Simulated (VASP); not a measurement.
# ScIn (P4/mmm) in VASP: notebook

Aim: see how the results for ScIn move with the level of theory and the settings. Levels: PBEsol, LDA, BLYP. Tasks: single point.

Program: VASP 6.6.1. These are calculated values, not measurements. Logs are shortened: lines on timing, memory, paths and dates and some standing lists are left out, and cuts for length are marked.

## Step 1: Starting point

It takes space group P4/mmm (No. 123, tetragonal). The conventional cell has a = 3.195 Å, b = 3.195 Å, c = 4.380 Å, α = 90.00°, β = 90.00°, γ = 90.00°. Around Sc (site symmetry 4/mmm) lie 8 In at 3.15 Å and 4 Sc at 3.19 Å. In (site symmetry 4/mmm) is surrounded by 8 Sc at 3.15 Å and 4 In at 3.19 Å.

The cell comes from a database or a generator and needn't be the stable form of this composition.

## Step 2: Single point, PBEsol

Input file INCAR:

```
SYSTEM = ScIn
PREC = Accurate ; ENCUT = 520
EDIFF = 1E-6 ; ISMEAR = -1
SIGMA = 0.1 ; LREAL = .FALSE.
LASPH = .TRUE. ; NELM = 80
ALGO = Normal ; ISIF = 2
LWAVE = .FALSE. ; LCHARG = .FALSE.
GGA = PS ; NBANDS = 19
```

Input file KPOINTS:

```
Automatic mesh
0
G
  9 9 7
  0 0 0
```

Input file POSCAR:

```
ScIn
1.0
    3.1949440000      0.0000000000      0.0000000000
    0.0000000000      3.1949440000      0.0000000000
    0.0000000000      0.0000000000      4.3797350000
Sc In
1 1
Direct
    0.0000000000      0.0000000000      0.0000000000
    0.5000000000      0.5000000000      0.5000000000
```

Potentials or basis: VASP PAW PBE potentials, release 64 (Sc_sv, In_d).

Started as:

```
$ cat potpaw_PBE.64/Sc_sv/POTCAR potpaw_PBE.64/In_d/POTCAR > POTCAR
$ mpirun -np 1 vasp_std > vasp.out
```

OUTCAR:

```text
SYSTEM = ScIn
   PREC = Accurate
   ENCUT = 520
   EDIFF = 1E-6
   ISMEAR = -1
   LREAL = .FALSE.
   LASPH = .TRUE.
   NELM = 80
   ISIF = 2
   GGA = PS

 ion  position               nearest neighbor table
   1  0.000  0.000  0.000-   2 3.15   2 3.15   2 3.15   2 3.15   2 3.15   2 3.15   2 3.15   2 3.15

   2  0.500  0.500  0.500-   1 3.15   1 3.15   1 3.15   1 3.15   1 3.15   1 3.15   1 3.15   1 3.15

  LATTYP: Found a simple tetragonal cell.
 ALAT       =     3.1949440000
 C/A-ratio  =     1.3708331038

  Lattice vectors:

 A1 = (   3.1949440000,   0.0000000000,   0.0000000000)
 A2 = (   0.0000000000,   3.1949440000,   0.0000000000)
 A3 = (   0.0000000000,   0.0000000000,   4.3797350000)

Analysis of symmetry for initial positions (statically):
=====================================================================
 Subroutine PRICEL returns:
 Original cell was already a primitive cell.

 Routine SETGRP: Setting up the symmetry group for a
 simple tetragonal supercell.

 Subroutine GETGRP returns: Found 16 space group operations
 (whereof 16 operations were pure point group operations)
 out of a pool of 16 trial point group operations.

The static configuration has the point symmetry D_4h.

Analysis of symmetry for dynamics (positions and initial velocities):
=====================================================================
 Subroutine PRICEL returns:
 Original cell was already a primitive cell.

 Routine SETGRP: Setting up the symmetry group for a
 simple tetragonal supercell.

 Subroutine GETGRP returns: Found 16 space group operations
 (whereof 16 operations were pure point group operations)
 out of a pool of 16 trial point group operations.

The dynamic configuration has the point symmetry D_4h.

 Subroutine INISYM returns: Found 16 space group operations
 (whereof 16 operations are pure point group operations),
 and found     1 'primitive' translations

----------------------------------------------------------------------------------------

                                     Primitive cell

  volume of cell :      44.7069

  direct lattice vectors                    reciprocal lattice vectors
     3.194944000  0.000000000  0.000000000     0.312994531  0.000000000  0.000000000
     0.000000000  3.194944000  0.000000000     0.000000000  0.312994531  0.000000000
     0.000000000  0.000000000  4.379735000     0.000000000  0.000000000  0.228324316

  length of vectors
     3.194944000  3.194944000  4.379735000     0.312994531  0.312994531  0.228324316

[... 74 lines left out ...]
   ISPIN  =      1    spin polarized calculation?
   LNONCOLLINEAR =      F non collinear calculations
   LSORBIT =      F    spin-orbit coupling
   LASPH  =      T    aspherical Exc in radial PAW
   ENCUT  =  520.0 eV  38.22 Ry    6.18 a.u.   5.94  5.94  8.14*2*pi/ulx,y,z
   NELM   =     80;   NELMIN=  2; NELMDL= -5     # of ELM steps
   EDIFF  = 0.1E-05   stopping-criterion for ELM
   LREAL  =      F    real-space projection
   EDIFFG = 0.1E-04   stopping-criterion for IOM
   NSW    =      0    number of steps for IOM
   IBRION =     -1    ionic relax: 0-MD 1-quasi-New 2-CG
   NFREE  =      0    steps in history (QN), initial steepest desc. (CG)
   ISIF   =      2    stress and relaxation
   ISYM   =      2    0-nonsym 1-usesym 2-fastsym
   POTIM  = 0.5000    time-step for ionic-motion
   TEBEG  =    0.0;   TEEND  =   0.0 temperature during run
   PSTRESS=    0.0 pullay stress
   NELECT =      24.0000    total number of electrons
   NUPDOWN=      -1.0000    fix difference up-down
   EMIN   =  10.00;   EMAX   =-10.00  energy-range for DOS
   EFERMI =   0.00;   METHOD = LEGACY
   ISMEAR =    -1;   SIGMA  =   0.10  broadening in eV -4-tet -1-fermi 0-gaus
   EFERMI_NEDOS =   21; number of points for ismear=-14 and -15
   IALGO  =     38    algorithm
   IMIX   =      4    mixing-type and parameters
     AMIX     =   0.40;   BMIX     =  1.00
     AMIX_MAG =   1.60;   BMIX_MAG =  1.00
  volume/ion in A,a.u.               =      22.35       150.85
  Fermi-wavevector in a.u.,A,eV,Ry     =   1.330517  2.514313 24.086065  1.770276
  Thomas-Fermi vector in A             =   2.459598
   LORBIT       =      0    0 simple, 1 ext, 2 COOP (PROOUT), +10 PAW based schemes
   GGA     = PS    functional components
   LHFCALC =     F    Hartree Fock is set to
   AEXX    =    0.0000 exact exchange contribution
   IVDW    =     0    specifies the selected vdW correction
   LEPSILON=     F    determine dielectric tensor
   LRPA    =     F    only Hartree local field effects (RPA)
 non-spin polarized calculation
  energy-cutoff  :      520.00
  volume of cell :       44.71
 maximum number of plane-waves:      1224
 NGX is ok and might be reduce to    24
   NGX = 11   NGY = 11   NGZ = 17

 number of electron      24.0000011 magnetization

 Free energy of the ion-electron system (eV)
  ---------------------------------------------------
  ext. energy  EPLUGINS =         0.00000000
  ---------------------------------------------------
  free energy    TOTEN  =       -10.60345183 eV

  energy without entropy =      -10.53431248  energy(sigma->0) =      -10.56888216

 E-fermi :   6.7504     XC(G=0): -10.7805

 val. band max:        6.7459332264   @ k =   0.2222   0.2222   0.0000
 cond. band min:       6.7553015685   @ k =   0.4444   0.0000   0.2857
 fundamental gap:      0.0093683421
 Fermi energy:         6.7504437706

 k-point     1 :       0.0000    0.0000    0.0000
  band No.  band energies     occupation
      1     -42.7731      2.00000
      2     -21.5593      2.00000
      3     -21.3463      2.00000
      4     -21.3463      2.00000
      5      -7.8015      2.00000
      6      -7.5735      2.00000
[... 505 lines left out ...]
      6      -7.5492      2.00000
[... 11 lines left out ...]
     18      12.7974      0.00000
     19      14.5650      0.00000

 [... further k-points ...]
[... 5 lines left out ...]
  --------------------------------------------------------------------------------------
  -------------------------------------------------------------------------------------
  Total       -0.5615502     -0.5615502     -0.8553487      0.0000000     -0.0000000      0.0000000
  in kB      -20.1244859    -20.1244859    -30.6534569      0.0000000     -0.0000000      0.0000000
  external PRESSURE =     -23.6341429 kB  Pullay stress =       0.0000000 kB

 VOLUME and BASIS-vectors are now :
 -----------------------------------------------------------------------------
  energy-cutoff  :      520.00
  volume of cell :       44.71
      direct lattice vectors                 reciprocal lattice vectors
     3.194944000  0.000000000  0.000000000     0.312994531  0.000000000  0.000000000
     0.000000000  3.194944000  0.000000000     0.000000000  0.312994531  0.000000000
     0.000000000  0.000000000  4.379735000     0.000000000  0.000000000  0.228324316

 POSITION                                       TOTAL-FORCE (eV/Angst)
 -----------------------------------------------------------------------------------
      0.00000      0.00000      0.00000         0.000000      0.000000      0.000000
      1.59747      1.59747      2.18987         0.000000      0.000000      0.000000
 -----------------------------------------------------------------------------------
    total drift:                                0.000000      0.000000     -0.000000

  FREE ENERGIE OF THE ION-ELECTRON SYSTEM (eV)
  ---------------------------------------------------
  free  energy   TOTEN  =       -10.6034518321 eV

  energy  without entropy=      -10.5343124813  energy(sigma->0) =      -10.56888216
```

stdout:

```text
POSCAR found type information on POSCAR ScIn
 POSCAR found :  2 types and       2 ions
 scaLAPACK will be used
 -----------------------------------------------------------------------------
|                                                                             |
|                                                                             |
|     You enforced a specific xc type in the INCAR file but a different       |
|     I HOPE YOU KNOW WHAT YOU ARE DOING!                                     |
|                                                                             |
 -----------------------------------------------------------------------------

 LDA part: xc-table for (Slater+PW92), standard interpolation
 POSCAR, INCAR and KPOINTS ok, starting setup
 FFT: planning ... GRIDC
 FFT: planning ... GRID_SOFT
 FFT: planning ... GRID
 WAVECAR not read
 entering main loop
```

Run time: 28 s. Hardware: 1 thread of Intel Xeon Platinum 8375C at 2.90GHz (Ice Lake), shared host; peak memory 0.18 GiB.

What came out:

```yaml
Free_energy: -10.6035 eV
Pressure: -2.4 GPa
Band_gap_on_the_k_mesh: none (metal or under the smearing width)
```

Caveat: the PAW data sets were made with another functional, which shifts forces and pressure a little.

## Step 3: Single point, LDA

Input file INCAR:

```
SYSTEM = ScIn
  PREC = Accurate
  ENCUT = 520
  EDIFF = 1E-6
  ISMEAR = -1
  SIGMA = 0.1
  LREAL = .FALSE.
  LASPH = .TRUE.
  NELM = 80
  ALGO = Normal
  ISIF = 2
  LWAVE = .FALSE.
  LCHARG = .TRUE.
  LELF = .TRUE.
  LVHAR = .TRUE.
  NBANDS = 19
```

KPOINTS is that of step 2.

POSCAR is that of step 2.

Potentials or basis: VASP PAW LDA potentials, release 64 (Sc_sv, In_d).

Started as:

```
$ cat potpaw_LDA.64/Sc_sv/POTCAR potpaw_LDA.64/In_d/POTCAR > POTCAR
$ mpirun -np 1 vasp_std > vasp.out
```

Wall time 29 s (1 thread of Intel Xeon Platinum 8375C at 2.90GHz (Ice Lake), shared host); peak memory 0.17 GiB.

Results (log left out):

| Item | Value |
| --- | --- |
| Free energy | -10.9996 eV |
| Pressure | -5.0 GPa |
| Band gap on the k mesh | none (metal or under the smearing width) |

Stress tensor (GPa, compression positive):
```
-4.59  0.00  0.00
 0.00 -4.59  0.00
 0.00  0.00 -5.78
```

Levels at points of the mesh, in eV from the Fermi level:
```
           k point  band 8  band 9  band 10  band 11  band 12  band 13  band 14  band 15  band 16  band 17
(0.00, 0.00, 0.00)  -14.12  -14.06    -8.69    -0.84    -0.27    -0.13     2.41     2.41     3.14     5.56
```

## Step 4: Single point, BLYP

Input file INCAR:

```
SYSTEM = ScIn
PREC = Accurate ; ENCUT = 520
EDIFF = 1E-7 ; ISMEAR = -1
SIGMA = 0.1 ; LREAL = .False.
LASPH = .True. ; NELM = 60
ALGO = Normal ; ISIF = 2
LWAVE = .False. ; LCHARG = .False.
GGA = B5 ; ALDAX = 1.0
AGGAX = 1.0 ; AGGAC = 1.0
ALDAC = 0.0 ; NBANDS = 19
```

Input file KPOINTS:

```
regular mesh
0
Gamma
  9 9 7
  0 0 0
```

POSCAR is that of step 3.

Potentials or basis: VASP PAW PBE potentials, release 64 (Sc_sv, In_d).

Started as:

```
$ cat potpaw_PBE.64/Sc_sv/POTCAR potpaw_PBE.64/In_d/POTCAR > POTCAR
$ mpirun -np 1 vasp_std > vasp.out
```

Wall time 40 s (1 thread of Intel Xeon Platinum 8375C at 2.90GHz (Ice Lake), shared host); peak memory 0.18 GiB.

Results (log left out):

| Property | Result |
| --- | --- |
| Free energy | -7.9220 eV |
| Pressure | 3.8 GPa |
| Band gap on the k mesh | none (metal or under the smearing width) |

Stress tensor (GPa, compression positive):
```
4.25 0.00 0.00
0.00 4.25 0.00
0.00 0.00 2.84
```

Levels at points of the mesh, in eV from the Fermi level:
```
           k point  band 8  band 9  band 10  band 11  band 12  band 13  band 14  band 15  band 16  band 17
(0.00, 0.00, 0.00)  -14.25  -14.20    -8.66    -0.76    -0.24    -0.16     2.31     2.31     3.05     5.55
```

Caveat: the PAW data sets were made with another functional, which shifts forces and pressure a little.

## Step 5: Overview

| level | potentials or basis | gap on the mesh (eV) | pressure (GPa) |
| --- | --- | --- | --- |
| PBEsol | VASP PAW PBE potentials, release 64 (Sc_sv, In_d) | none | -2.4 |
| LDA | VASP PAW LDA potentials, release 64 (Sc_sv, In_d) | none | -5.0 |
| BLYP | VASP PAW PBE potentials, release 64 (Sc_sv, In_d) | none | 3.8 |

Alike in all rows: task single point; no spin polarisation; cell as given; k mesh 9 × 9 × 7; cutoff (eV) 520; smearing fermi-dirac 0.1 eV.

Caveats: the PAW data sets were made with another functional, which shifts forces and pressure a little (some runs).

Total energies depend on the potentials used, so only differences within one code and one set of settings carry meaning.
